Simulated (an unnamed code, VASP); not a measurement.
# Li2O (Fm-3m) in two plane-wave programs, part 2 of 2

Wanted: the spread between two codes on one cell, functional and k mesh. The cell is taken from a series of runs on this material, whose earlier steps may have relaxed, scaled, displaced or heated it; both programs get it as it stands.

VASP 6.6.1 and the unnamed code.

So far: Set-up; VASP: single point, PBE0.

## Step 3: unnamed code: single point, PBE0

Level of this step: the unnamed code beside VASP: Kohn-Sham DFT, plane waves, PBE0 (unnamed code).

The unnamed code runs on its default PAW (the set named soft_2) files.

The same cell, functional, mesh and smearing now go to the unnamed code.

File input.yaml:

```yaml
crystal:
  lattice:
    - [0.0, 4.57996708, 4.57996708]
    - [4.57996708, 0.0, 4.57996708]
    - [4.57996708, 4.57996708, 0.0]
  atoms:
    - { symbol: Li, position: [0.375, 0.375, 0.375] }
    - { symbol: Li, position: [0.125, 0.125, 0.125] }
    - { symbol: O, position: [0.0, 0.0, 0.0] }
    - { symbol: Li, position: [0.375, 0.375, 0.875] }
    - { symbol: Li, position: [0.125, 0.125, 0.625] }
    - { symbol: O, position: [0.0, 0.0, 0.5] }
    - { symbol: Li, position: [0.375, 0.875, 0.375] }
    - { symbol: Li, position: [0.125, 0.625, 0.125] }
    - { symbol: O, position: [0.0, 0.5, 0.0] }
    - { symbol: Li, position: [0.375, 0.875, 0.875] }
    - { symbol: Li, position: [0.125, 0.625, 0.625] }
    - { symbol: O, position: [0.0, 0.5, 0.5] }
    - { symbol: Li, position: [0.875, 0.375, 0.375] }
    - { symbol: Li, position: [0.625, 0.125, 0.125] }
    - { symbol: O, position: [0.5, 0.0, 0.0] }
    - { symbol: Li, position: [0.875, 0.375, 0.875] }
    - { symbol: Li, position: [0.625, 0.125, 0.625] }
    - { symbol: O, position: [0.5, 0.0, 0.5] }
    - { symbol: Li, position: [0.875, 0.875, 0.375] }
    - { symbol: Li, position: [0.625, 0.625, 0.125] }
    - { symbol: O, position: [0.5, 0.5, 0.0] }
    - { symbol: Li, position: [0.875, 0.875, 0.875] }
    - { symbol: Li, position: [0.625, 0.625, 0.625] }
    - { symbol: O, position: [0.5, 0.5, 0.5] }
basis:
  ecutwfc: 420.0
  ecutrho_ratio: 4
  xc_grid: 2
  fft_grid_basis: typed
  precision: f64
kpoints:
  mp_grid: { grid: [1, 1, 1] }
hamiltonian:
  xc: pbe0
  pseudopotentials: { kind: paw }
scf:
  max_iter: 60
  occupations: { method: fermi_dirac, width: 0.01 }
output:
  forces: true
checkpoint:
  write: "../host.hyb.run"
  compress: false
  write_wavefunctions: true
  write_every: 100000
```

Command:

```console
> dft run input.yaml --threads 4 --pin off --max-ram 9420MiB --backend cpu --events-out ev --progress --plain --runs-dir out
```

Numbers of over 12 decimals in the logs are rounded to 6 here.

What it wrote:

```text
Engine: dft, aarch64-unknown-linux-gnu
Pseudopotentials: kind: paw
Pseudopotential: Li, paw, valence charge 3, recommended cutoff 420 eV (normal), Li.paw
Pseudopotential: O, paw, valence charge 6, recommended cutoff 420 eV (normal), O.paw
Functional definition: PBE0
  parameter a = 0.25
  parameter kappa = 0.804
  parameter beta = 0.066725
  exchange = (1 - a)*pbe_x(kappa = kappa, mu = beta*pi^2/3) + a*exact_x
  correlation = pbe_c(beta = beta)
Crystal: 24 atoms, lattice volume = 192.140 Å³
Basis set: ecut = 420 eV, 3719 PW (Γ), exchange–correlation on 90×90×90 points (8 copies of the dense FFT grid, shifted against one another)
Bands: 72, of which v1, the nominal top of the filled ones, is band 48 counted from 1 (47 counted from 0)
Symmetry: 384 space group operations
Space group: Fm-3m (ITA 225), of the structure as read, at distance tolerance 5.8e-5 Å
k-points: 1
Non-local potential: Li, projectors of the file, l = 0: 3, l = 1: 2, l = 2: 1
Non-local potential: O, projectors of the file, l = 0: 2, l = 1: 2, l = 2: 1
PAW form: soft (Blöchl's): semilocal exchange-correlation on the pseudo side does not see the compensation charge
PAW frozen core: O, regenerated for the run's functional, and the local potential with it (the file was generated under x = pbe(κ = 0.804, μ = 0.219515), c = pbe(β = 0.066725))
PAW one-centre angular grid: Li, 110 points (default); XC on 64 Gauss nodes
PAW one-centre angular grid: O, 110 points (default); XC on 64 Gauss nodes
Initial density: superposition of atomic densities (neutral atoms: chi_scale 0, normalization atom), corrected by the library's trained network
Initial wavefunctions: pseudopotential atomic-orbital guess
Functional: x = pbe(κ = 0.804, μ = 0.219515), c = pbe(β = 0.066725), warm-up for x = 0.75 pbe(κ = 0.804, μ = 0.219515) + 0.25 exact, c = pbe(β = 0.066725)
SCF iter   1: F=—  HF=-7835.701994 eV  |F-HF|=—  |Δ(HF+E_count)|=         —  Δρ=1.45e-2  dr2=4.45e-1  ethr=1.77e-3  ⟨swp⟩=15.0  Hψ=376  notcnv=0
preconditioner: auto → none  [insulator: Δε(μ)=5.032 eV  Ē_g=14.961 eV  σ=0.010 eV  W_gap=1.00  n_scr=58 (ndim 8)  ℏωp=21.4 eV  f_vac=0.000  D(μ)=0.00/eV (n_scr^D=0)]
iter 2 solved again at ethr=1.48e-5 eV; its pass at ethr=4.63e-4 eV (dr2=1.42e-2 eV) is discarded
SCF iter   2: F=—  HF=-7835.595131 eV  |F-HF|=—  |Δ(HF+E_count)|=   1.07e-1  Δρ=3.97e-3  dr2=1.44e-2  ethr=1.48e-5  ⟨swp⟩=3.0  Hψ=327  notcnv=0
SCF iter   3: F=—  HF=-7835.597553 eV  |F-HF|=—  |Δ(HF+E_count)|=   2.42e-3  Δρ=1.50e-3  dr2=3.24e-3  ethr=1.48e-5  ⟨swp⟩=3.0  Hψ=152  notcnv=0
SCF iter   4: F=-7835.599395 eV  HF=-7835.599345 eV  |F-HF|=5.00e-5  |Δ(HF+E_count)|=   1.79e-3  Δρ=4.62e-4  dr2=4.72e-4  ethr=3.37e-6  ⟨swp⟩=3.0  Hψ=154  notcnv=0
SCF 1 stopped early in 4 iterations: F = -7835.599395 eV  dr2 = 4.72e-4
  greatest PAW one-centre occupation: 1.000 electrons in one spin orbital (limit 2), on the Li atom at site 22 (counted from 0), in its partial waves of l = 0
Initial density: handed on by an earlier stage of this run
Initial wavefunctions: those handed on with the density
Functional: x = 0.75 pbe(κ = 0.804, μ = 0.219515) + 0.25 exact, c = pbe(β = 0.066725)
Exchange kernel: α = 0.2500, full range, Wigner–Seitz truncation, v(0) = 1154.3128 eV·Å³, q-mesh 1×1×1, nearest image of the exchange supercell L = 6.48 Å, pair-density grid 30×30×30, without the augmentation charges, whose exchange is taken in its separable form (sized by the pseudopotential files, 36×36×36 at the most)
Frozen-core exchange: fock
SCF iter   1: F=—  HF=-7836.846904 eV  |F-HF|=—  |Δ(HF+E_count)|=         —  Δρ=6.08e-3  dr2=6.15e-2  ethr=4.92e-6  ⟨swp⟩=5.0  Hψ=309  notcnv=0
preconditioner: auto → none  [insulator: Δε(μ)=7.368 eV  Ē_g=17.941 eV  σ=0.010 eV  W_gap=1.00  n_scr=58 (ndim 8)  ℏωp=21.4 eV  f_vac=0.006  D(μ)=0.00/eV (n_scr^D=0)]
SCF iter   2: F=—  HF=-7836.829546 eV  |F-HF|=—  |Δ(HF+E_count)|=   1.74e-2  Δρ=2.41e-3  dr2=1.08e-2  ethr=4.92e-6  ⟨swp⟩=3.0  Hψ=176  notcnv=0
SCF iter   3: F=—  HF=-7836.852812 eV  |F-HF|=—  |Δ(HF+E_count)|=   2.33e-2  Δρ=6.87e-4  dr2=1.15e-3  ethr=4.92e-6  ⟨swp⟩=3.0  Hψ=181  notcnv=0
SCF iter   4: F=-7836.852496 eV  HF=-7836.852488 eV  |F-HF|=7.67e-6  |Δ(HF+E_count)|=   3.24e-4  Δρ=8.10e-5  dr2=2.55e-5  ethr=1.04e-6  ⟨swp⟩=3.0  Hψ=145  notcnv=0
SCF 2 stopped early in 4 iterations: F = -7836.852496 eV  dr2 = 2.55e-5
hybrid outer 1: dexx = +2.884e-2 eV, tail = 8.13e-5 eV
Exchange kernel: α = 0.2500, full range, Wigner–Seitz truncation, v(0) = 1154.3128 eV·Å³, q-mesh 1×1×1, nearest image of the exchange supercell L = 6.48 Å, pair-density grid 30×30×30, without the augmentation charges, whose exchange is taken in its separable form (sized by the pseudopotential files, 36×36×36 at the most)
Frozen-core exchange: fock
SCF iter   1: F=—  HF=-7836.852693 eV  |F-HF|=—  |Δ(HF+E_count)|=         —  Δρ=1.25e-4  dr2=1.55e-5  ethr=4.23e-7  ⟨swp⟩=3.0  Hψ=166  notcnv=0
preconditioner: auto → none  [insulator: Δε(μ)=7.333 eV  Ē_g=17.899 eV  σ=0.010 eV  W_gap=1.00  n_scr=58 (ndim 8)  ℏωp=21.4 eV  f_vac=0.016  D(μ)=0.00/eV (n_scr^D=0)]
SCF iter   2: F=—  HF=-7836.852689 eV  |F-HF|=—  |Δ(HF+E_count)|=   3.76e-6  Δρ=1.52e-5  dr2=5.02e-7  ethr=1.59e-8  ⟨swp⟩=3.0  Hψ=152  notcnv=0
SCF iter   3: F=-7836.852691 eV  HF=-7836.852691 eV  |F-HF|=3.07e-8  |Δ(HF+E_count)|=   1.98e-6  Δρ=8.92e-6  dr2=6.62e-8  ethr=3.67e-10  ⟨swp⟩=4.0  Hψ=172  notcnv=0
SCF 3 converged in 3 iterations: F = -7836.852691 eV  dr2 = 6.62e-8
  Residual-converged pass: ⟨swp⟩=3.0  Hψ=112  notcnv=0  max |occ|·‖R‖ = 5.2e-6 eV (tolerance 6.7e-6 eV)  dr2=6.75e-8  dr2_onsite=1.20e-8  max |Δocc| = 0.0e0
hybrid outer 2: dexx = +2.298e-6 eV, tail = 1.62e-7 eV, Δε = 5.75e-4 eV (about 3.23e-5 eV left of the loop's levels)
hybrid SCF converged: 2 outer / 7 inner (+4 warm-up), last move |dexx| = 2.30e-6 eV, tail = 1.62e-7 eV
Stability not checked: this state was not tested for a lower state beside it, because the functional holds exact exchange (a hybrid, or Hartree-Fock), whose exchange loop this test does not read (fock_operator; see scf.lower_state_search)
Free energy (F): -7836.852691 eV
Frozen-core exchange: fock
Harris-Foulkes:  -7836.852691 eV  (|F-HF|=3.07e-8)
Internal energy: -7836.852691 eV  (E = F + TS)
E sigma→0 (E₀):  -7836.852691 eV
Fermi energy:    5.368845 eV
--- Per-component energies (eV) ---
  E_band       = -1620.730831
  E_kinetic    = 1805.153789
  E_local      = -4522.053883  (includes V_loc(G=0)·N_el)
  E_nonlocal   = -152.137224
  E_hartree    = 1509.304904
  E_xc         = -605.790224
  E_vxc        = -775.400296  (∫ρ·V_xc dr)
  E_exx        = -383.093941  (= α·E_x^exact, valence–valence)
  E_paw        = -1401.579935  (= ΣΔE_a)
  E_vpaw       = -228.745472  (= ΣTr[D̂ρ^β])
  E_aug_tail   = 0.020714  (compensation charges beyond the density's cutoff)
  E_ewald      = -4086.474376
  E_core_change = -0.202512  (= ΣΔE_core)
  E_smearing   = -0.000000  (= −TS)
  E_closure    = -0.000004  (closes the sum)
  Σ components = -7836.852691   (vs F -7836.852691, Δ=0.00e0)
--- Forces (eV/Å), atoms counted from 1 ---
  atom   1  Li     0.00000000    -0.00000000     0.00000000
  atom   2  Li     0.00000000     0.00000000    -0.00000000
  atom   3  O     -0.00000000     0.00000000    -0.00000000
  atom   4  Li     0.00000000    -0.00000000     0.00000000
  atom   5  Li     0.00000000    -0.00000000    -0.00000000
  atom   6  O      0.00000000    -0.00000000     0.00000000
  atom   7  Li     0.00000000    -0.00000000     0.00000000
  atom   8  Li     0.00000000    -0.00000000    -0.00000000
  atom   9  O      0.00000000     0.00000000    -0.00000000
  atom  10  Li     0.00000000    -0.00000000     0.00000000
  atom  11  Li     0.00000000    -0.00000000    -0.00000000
  atom  12  O      0.00000000     0.00000000     0.00000000
  atom  13  Li     0.00000000    -0.00000000     0.00000000
  atom  14  Li     0.00000000    -0.00000000    -0.00000000
  atom  15  O     -0.00000000     0.00000000     0.00000000
  atom  16  Li     0.00000000    -0.00000000     0.00000000
  atom  17  Li     0.00000000    -0.00000000    -0.00000000
  atom  18  O     -0.00000000     0.00000000     0.00000000
  atom  19  Li     0.00000000    -0.00000000     0.00000000
  atom  20  Li     0.00000000    -0.00000000    -0.00000000
  atom  21  O     -0.00000000     0.00000000    -0.00000000
  atom  22  Li     0.00000000    -0.00000000     0.00000000
  atom  23  Li     0.00000000    -0.00000000    -0.00000000
  atom  24  O     -0.00000000     0.00000000     0.00000000
  max |Σ_I F_I| component: 8.08e-23 eV/Å
--- Band table (eV) ---
  k-point 0: bands = [... 44 lower, 1.2049, 1.7014, 1.7014, 1.7014, 9.0363, 9.0363, 9.0363, 9.5548, ... 13 higher]
  guard bands above this table: 7 of the run's 72 bands. The solve was not asked for them (output.publish_guard_bands: true or output.eigenvalues: true publishes all)
```

Run time: 3.5 s. Hardware: 4 threads of Arm Neoverse V1, shared host; peak memory 0.47 GiB.

Reading the cycles: dr2 is the Hartree energy of the density residual (eV), the measure of convergence; HF is the Harris–Foulkes estimate of the energy, which meets the free energy F at convergence.

## Step 4: Comparison

Known differences besides the potentials themselves: exact exchange at q = 0 is treated differently, which shows on coarse meshes; VASP keeps PBE cores, the unnamed code makes them for the functional; the cutoff is 420 eV in the unnamed code and 650 eV in VASP (PREC = Accurate, projectors in real space); VASP takes a coarser grid for exact exchange (PRECFOCK = Fast). Total energies have different zeros and are not compared.

Compared:

```csv
quantity,unnamed code,VASP,difference
gap on the k mesh (eV),7.335,7.448,-0.114
```

A gap on the mesh is an upper bound, since the band edges may lie between its points.

## Step 5: Summary of results

| Property | Result |
| --- | --- |
| difference in gap on the k mesh (single point, PBE0) | -0.11 eV |

What this shows: The difference in gap on the k mesh is -0.11 eV (single point, PBE0), beyond the 0.08 eV picked in this series as the mark of a large difference. What causes the difference of the single point, PBE0 pair stays open here. Such differences can come from data sets, numerical settings and the points named under the comparisons, not from the functional's error against experiment.

[Lines on the potential files, build, host, timing and source positions are cut from VASP's logs without a mark.]

[Logs are printed without paths, hosts, clocks, repeated set-up lines and the standing remarks that a program may print on its own settings, such as how far it seeks lower states.]

[Hosts, paths, dates, database ids (printed as entryN), source tags and the programs' standing remarks are cut or masked in the printed files.]

[VASP runs that did not converge can be left out without a line of their own.]
